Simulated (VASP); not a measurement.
# Cs2TlSbBr6 (Fm-3m) in VASP: single point with r2SCAN+D3(BJ)

Aim: the single point of Cs2TlSbBr6 with r2SCAN+D3(BJ).

Program: VASP 6.6.1. These are calculated values, not measurements. Logs are shortened: lines on timing, memory, paths and dates and some standing lists are left out, and cuts for length are marked.

### 1 The cell of the first run

The structure is cubic, space group Fm-3m (No. 225). Conventional cell: a = 11.969 Å, b = 11.969 Å, c = 11.969 Å, α = 90.00°, β = 90.00°, γ = 90.00°. Within 5.6 Å of Cs (site symmetry -43m) lie 12 Br at 4.24 Å and 4 Tl at 5.18 Å and 4 Sb at 5.18 Å. Tl (site symmetry m-3m) has 6 Br at 3.17 Å within 4.2 Å. Sb (site symmetry m-3m) has 6 Br at 2.82 Å within 3.7 Å. Br (site symmetry 4mm) has 1 Sb at 2.82 Å and 1 Tl at 3.17 Å within 3.7 Å.

### 2 Single point, r2SCAN+D3(BJ)

File POSCAR:

```
Cs2TlSbBr6
1.0
    0.0000000000      5.9847000000      5.9847000000
    5.9847000000      0.0000000000      5.9847000000
    5.9847000000      5.9847000000      0.0000000000
Cs Tl Sb Br
2 1 1 6
Direct
    0.7500000000      0.7500000000      0.7500000000
    0.2500000000      0.2500000000      0.2500000000
    0.5000000000      0.5000000000      0.5000000000
    0.0000000000      0.0000000000      0.0000000000
    0.7645000000      0.2355000000      0.2355000000
    0.2355000000      0.2355000000      0.7645000000
    0.2355000000      0.7645000000      0.7645000000
    0.2355000000      0.7645000000      0.2355000000
    0.7645000000      0.2355000000      0.7645000000
    0.7645000000      0.7645000000      0.2355000000
```

File INCAR.step1:

```
PREC     = Accurate       # precision mode
ENCUT    = 520            # plane-wave cutoff, eV
ISMEAR   = 0              # smearing method
SIGMA    = 0.01           # smearing width, eV
LREAL    = F              # projectors in reciprocal space
LASPH    = T              # aspherical terms in the spheres
NELM     = 60             # most SCF steps
NBANDS   = 50             # bands
GGA      = PE             # functional
ALGO     = Normal         # electronic algorithm
EDIFF    = 1E-4           # SCF threshold, eV
LWAVE    = T              # write WAVECAR
LCHARG   = F              # write CHGCAR
```

File INCAR.step2:

```
PREC     = Accurate       # precision mode
ENCUT    = 520            # plane-wave cutoff, eV
EDIFF    = 1E-7           # SCF threshold, eV
ISMEAR   = 0              # smearing method
SIGMA    = 0.01           # smearing width, eV
LREAL    = F              # projectors in reciprocal space
LASPH    = T              # aspherical terms in the spheres
NELM     = 60             # most SCF steps
ALGO     = Normal         # electronic algorithm
ISIF     = 2              # what is computed and relaxed
LWAVE    = F              # write WAVECAR
LCHARG   = T              # write CHGCAR
METAGGA  = R2SCAN         # meta-GGA
LMIXTAU  = T            
IVDW     = 12             # dispersion correction
VDW_S6   = 1.0          
VDW_S8   = 0.78981345   
VDW_A1   = 0.49484001   
VDW_A2   = 5.73083694   
LELF     = T              # ELF
LVHAR    = T            
NBANDS   = 50             # bands
ISTART   = 1
```

File KPOINTS:

```
regular mesh
0
Gamma
  3 3 3
```

Potentials or basis: VASP PAW PBE potentials, release 64 (Cs_sv, Tl_d, Sb, Br).

The run is started by

```
cat potpaw_PBE.64/Cs_sv/POTCAR potpaw_PBE.64/Tl_d/POTCAR potpaw_PBE.64/Sb/POTCAR potpaw_PBE.64/Br/POTCAR > POTCAR
cp INCAR.step1 INCAR
mpirun -np 1 vasp_std > vasp.out
cp INCAR.step2 INCAR
mpirun -np 1 vasp_std > vasp.out
```

OUTCAR:

```text
PREC = Accurate
   ENCUT = 520
   EDIFF = 1E-7
   ISMEAR = 0
   LREAL = F
   LASPH = T
   NELM = 60
   ISIF = 2
   METAGGA = R2SCAN
   IVDW = 12
   ISTART = 1
 IVDW          = 12

 ion  position               nearest neighbor table
   1  0.750  0.750  0.750-
   2  0.250  0.250  0.250-
   3  0.500  0.500  0.500-   5 3.17   6 3.17   7 3.17   8 3.17   9 3.17  10 3.17
   4  0.000  0.000  0.000-   5 2.82   6 2.82   7 2.82   8 2.82   9 2.82  10 2.82
   5  0.764  0.236  0.236-   4 2.82   3 3.17
   6  0.236  0.236  0.764-   4 2.82   3 3.17
   7  0.236  0.764  0.764-   4 2.82   3 3.17
   8  0.236  0.764  0.236-   4 2.82   3 3.17
   9  0.764  0.236  0.764-   4 2.82   3 3.17
  10  0.764  0.764  0.236-   4 2.82   3 3.17

  LATTYP: Found a face centered cubic cell.
 ALAT       =    11.9694000000

  Lattice vectors:

 A1 = (   0.0000000000,   5.9847000000,   5.9847000000)
 A2 = (   5.9847000000,   0.0000000000,   5.9847000000)
 A3 = (   5.9847000000,   5.9847000000,   0.0000000000)

Analysis of symmetry for initial positions (statically):
=====================================================================
 Subroutine PRICEL returns:
 Original cell was already a primitive cell.

 Routine SETGRP: Setting up the symmetry group for a
 face centered cubic supercell.

 Subroutine GETGRP returns: Found 48 space group operations
 (whereof 48 operations were pure point group operations)
 out of a pool of 48 trial point group operations.

The static configuration has the point symmetry O_h .

Analysis of symmetry for dynamics (positions and initial velocities):
=====================================================================
 Subroutine PRICEL returns:
 Original cell was already a primitive cell.

 Routine SETGRP: Setting up the symmetry group for a
 face centered cubic supercell.

 Subroutine GETGRP returns: Found 48 space group operations
 (whereof 48 operations were pure point group operations)
 out of a pool of 48 trial point group operations.

The dynamic configuration has the point symmetry O_h .

 Subroutine INISYM returns: Found 48 space group operations
 (whereof 48 operations are pure point group operations),
 and found     1 'primitive' translations

----------------------------------------------------------------------------------------

                                     Primitive cell

  volume of cell :     428.7036

  direct lattice vectors                    reciprocal lattice vectors
     0.000000000  5.984700000  5.984700000    -0.083546377  0.083546377  0.083546377
     5.984700000  0.000000000  5.984700000     0.083546377 -0.083546377  0.083546377
     5.984700000  5.984700000  0.000000000     0.083546377  0.083546377 -0.083546377

  length of vectors
     8.463643907  8.463643907  8.463643907     0.144706569  0.144706569  0.144706569

  position of ions in fractional coordinates (direct lattice)
     0.750000000  0.750000000  0.750000000
     0.250000000  0.250000000  0.250000000
     0.500000000  0.500000000  0.500000000
     0.000000000  0.000000000  0.000000000
     0.764500000  0.235500000  0.235500000
     0.235500000  0.235500000  0.764500000
     0.235500000  0.764500000  0.764500000
     0.235500000  0.764500000  0.235500000
     0.764500000  0.235500000  0.764500000
     0.764500000  0.764500000  0.235500000

  ion indices of the primitive-cell ions
   primitive index   ion index
                 1           1
                 2           2
                 3           3
                 4           4
                 5           5
                 6           6
                 7           7
                 8           8
                 9           9
                10          10

----------------------------------------------------------------------------------------

 KPOINTS: regular mesh

Automatic generation of k-mesh.
 Grid dimensions read from file:
 generate k-points for:    3    3    3

 Generating k-lattice:

  Cartesian coordinates                     Fractional coordinates (reciprocal lattice)
    -0.027848792  0.027848792  0.027848792     0.333333333  0.000000000  0.000000000
     0.027848792 -0.027848792  0.027848792     0.000000000  0.333333333  0.000000000
     0.027848792  0.027848792 -0.027848792     0.000000000  0.000000000  0.333333333

  Length of vectors
     0.048235523  0.048235523  0.048235523

  Shift w.r.t. Gamma in fractional coordinates (k-lattice)
     0.000000000  0.000000000  0.000000000

 Subroutine IBZKPT returns following result:
 ===========================================

 Found      4 irreducible k-points:

 Following reciprocal coordinates:
            Coordinates               Weight
  0.000000  0.000000  0.000000      1.000000
  0.333333  0.000000  0.000000      8.000000
  0.333333  0.333333  0.000000      6.000000
 -0.333333  0.333333  0.000000     12.000000
   k-points           NKPTS =      4   k-points in BZ     NKDIM =      4   number of bands    NBANDS=     50
   number of dos      NEDOS =    301   number of ions     NIONS =     10
   total plane-waves  NPLWV = 262144
   dimension x,y,z NGX =    64 NGY =   64 NGZ =   64
   dimension x,y,z NGXF=   128 NGYF=  128 NGZF=  128
   ions per type =               2   1   1   6
   NGX,Y,Z   is equivalent  to a cutoff of  12.57, 12.57, 12.57 a.u.
   NGXF,Y,Z  is equivalent  to a cutoff of  25.14, 25.14, 25.14 a.u.
 SYSTEM =  unknown system
   PREC   = accura    normal or accurate (medium, high low for compatibility)
   ISTART =      1    job   : 0-new  1-cont  2-samecut
   ICHARG =      0    charge: 1-file 2-atom 10-const
   ISPIN  =      1    spin polarized calculation?
   LNONCOLLINEAR =      F non collinear calculations
   LSORBIT =      F    spin-orbit coupling
   LASPH  =      T    aspherical Exc in radial PAW
   ENCUT  =  520.0 eV  38.22 Ry    6.18 a.u.  15.74 15.74 15.74*2*pi/ulx,y,z
   NELM   =     60;   NELMIN=  2; NELMDL=  0     # of ELM steps
   EDIFF  = 0.1E-06   stopping-criterion for ELM
   LREAL  =      F    real-space projection
   EDIFFG = 0.1E-05   stopping-criterion for IOM
   NSW    =      0    number of steps for IOM
   IBRION =     -1    ionic relax: 0-MD 1-quasi-New 2-CG
   NFREE  =      0    steps in history (QN), initial steepest desc. (CG)
   ISIF   =      2    stress and relaxation
   ISYM   =      2    0-nonsym 1-usesym 2-fastsym
   POTIM  = 0.5000    time-step for ionic-motion
   TEBEG  =    0.0;   TEEND  =   0.0 temperature during run
   PSTRESS=    0.0 pullay stress
   NELECT =      78.0000    total number of electrons
   NUPDOWN=      -1.0000    fix difference up-down
   EMIN   =  10.00;   EMAX   =-10.00  energy-range for DOS
   EFERMI =   0.00;   METHOD = LEGACY
   ISMEAR =     0;   SIGMA  =   0.01  broadening in eV -4-tet -1-fermi 0-gaus
   EFERMI_NEDOS =   21; number of points for ismear=-14 and -15
   IALGO  =     38    algorithm
   IMIX   =      4    mixing-type and parameters
     AMIX     =   0.40;   BMIX     =  1.00
     AMIX_MAG =   1.60;   BMIX_MAG =  1.00
  volume/ion in A,a.u.               =      42.87       289.30
  Fermi-wavevector in a.u.,A,eV,Ry     =   0.927657  1.753017 11.708454  0.860547
  Thomas-Fermi vector in A             =   2.053750
   LORBIT       =      0    0 simple, 1 ext, 2 COOP (PROOUT), +10 PAW based schemes
   METAGGA = R2SCAN    functional components
   LHFCALC =     F    Hartree Fock is set to
   AEXX    =    0.0000 exact exchange contribution
   IVDW    =    12    specifies the selected vdW correction
   LEPSILON=     F    determine dielectric tensor
   LRPA    =     F    only Hartree local field effects (RPA)
 non-spin polarized calculation
 Gauss-broadening in eV      SIGMA  =   0.01
  energy-cutoff  :      520.00
  volume of cell :      428.70
 maximum number of plane-waves:     11575
   NGX = 31   NGY = 31   NGZ = 31

 number of electron      78.0000009 magnetization

 Free energy of the ion-electron system (eV)
  ---------------------------------------------------
  ext. energy  EPLUGINS =         0.00000000
  ---------------------------------------------------
  free energy    TOTEN  =      -221.68361142 eV

  energy without entropy =     -221.68361142  energy(sigma->0) =     -221.68361142

 E-fermi :   0.8167     XC(G=0):  -7.6920

 val. band max:        0.7734379559   @ k =   0.0000   0.0000   0.0000
 cond. band min:       2.2722852490   @ k =   0.0000   0.0000   0.0000
 fundamental gap:      1.4988472931
 Fermi energy:         0.8166831837

 k-point     1 :       0.0000    0.0000    0.0000
  band No.  band energies     occupation
      1     -21.5760      2.00000
      2     -21.5740      2.00000
      3     -14.8119      2.00000
      4     -14.3656      2.00000
      5     -14.3656      2.00000
      6     -14.3656      2.00000
[... 42 lines left out ...]
     49       5.9399      0.00000
     50       5.9399      0.00000

 k-point     2 :       0.3333    0.0000    0.0000
  band No.  band energies     occupation
      1     -21.5754      2.00000
      2     -21.5744      2.00000
      3     -14.7760      2.00000
      4     -14.4154      2.00000
      5     -14.3630      2.00000
      6     -14.3630      2.00000
[... 42 lines left out ...]
     49       6.0364      0.00000
     50       6.4557      0.00000

 k-point     3 :       0.3333    0.3333    0.0000
  band No.  band energies     occupation
      1     -21.5754      2.00000
      2     -21.5744      2.00000
      3     -14.7735      2.00000
      4     -14.3847      2.00000
      5     -14.3680      2.00000
      6     -14.3680      2.00000
[... 42 lines left out ...]
     49       6.1090      0.00000
     50       6.4468      0.00000

 k-point     4 :      -0.3333    0.3333    0.0000
  band No.  band energies     occupation
      1     -21.5749      2.00000
      2     -21.5749      2.00000
      3     -14.7591      2.00000
      4     -14.4096      2.00000
      5     -14.3682      2.00000
      6     -14.3642      2.00000
[... 42 lines left out ...]
     49       6.3059      0.00000
     50       6.3132      0.00000

------------------------ aborting loop because EDIFF is reached ----------------------------------------

 Edisp (eV)   -0.94664

 E8    (eV) :    -0.3490

  FORCE on cell =-STRESS in cart. coord.  units (eV):
  Direction    XX          YY          ZZ          XY          YZ          ZX
  --------------------------------------------------------------------------------------
  -------------------------------------------------------------------------------------
  Total      -2.67782    -2.67782    -2.67782     0.00000     0.00000     0.00000
  in kB     -10.00772   -10.00772   -10.00772     0.00000     0.00000     0.00000
  external pressure =      -10.01 kB  Pullay stress =        0.00 kB

 VOLUME and BASIS-vectors are now :
 -----------------------------------------------------------------------------
  energy-cutoff  :      520.00
  volume of cell :      428.70
      direct lattice vectors                 reciprocal lattice vectors
     0.000000000  5.984700000  5.984700000    -0.083546377  0.083546377  0.083546377
     5.984700000  0.000000000  5.984700000     0.083546377 -0.083546377  0.083546377
     5.984700000  5.984700000  0.000000000     0.083546377  0.083546377 -0.083546377

 POSITION                                       TOTAL-FORCE (eV/Angst)
 -----------------------------------------------------------------------------------
      8.97705      8.97705      8.97705        -0.000000     -0.000000      0.000000
      2.99235      2.99235      2.99235         0.000000     -0.000000      0.000000
      5.98470      5.98470      5.98470        -0.000000     -0.000000      0.000000
      0.00000      0.00000      0.00000        -0.000000     -0.000000      0.000000
      2.81879      5.98470      5.98470        -0.064196     -0.000000      0.000000
      5.98470      5.98470      2.81879        -0.000000     -0.000000     -0.064196
      9.15061      5.98470      5.98470         0.064196     -0.000000      0.000000
      5.98470      2.81879      5.98470        -0.000000     -0.064196      0.000000
      5.98470      9.15061      5.98470        -0.000000      0.064196      0.000000
      5.98470      5.98470      9.15061        -0.000000     -0.000000      0.064196
 -----------------------------------------------------------------------------------
    total drift:                               -0.000000     -0.000000      0.000000

  FREE ENERGIE OF THE ION-ELECTRON SYSTEM (eV)
  ---------------------------------------------------
  free  energy   TOTEN  =      -222.6302492160 eV

  energy  without entropy=     -222.6302492160  energy(sigma->0) =     -222.63024922
```

Run time: 5.6 min. Hardware: 1 thread of Intel Xeon 6975P-C (Granite Rapids), shared host; peak memory 0.68 GiB.

What came out:

* Free energy: -222.6302 eV
* Pressure: -1.0 GPa
* Largest force: 0.064 eV/Å
* Band gap on the k mesh: 1.50 eV
* Dispersion energy per atom: -0.095 eV

Forces on the atoms (eV/Å):
```
Cs   0.000  0.000  0.000
Cs   0.000  0.000  0.000
Tl   0.000  0.000  0.000
Sb   0.000  0.000  0.000
Br  -0.064  0.000  0.000
Br   0.000  0.000 -0.064
Br   0.064  0.000  0.000
Br   0.000 -0.064  0.000
Br   0.000  0.064  0.000
Br   0.000  0.000  0.064
```

Caveat: the PAW data sets were made with another functional, which shifts forces and pressure a little; spin-orbit coupling is left out, which moves the levels of the heavy elements; an odd mesh through Γ misses points on the zone boundary, where band edges can lie.
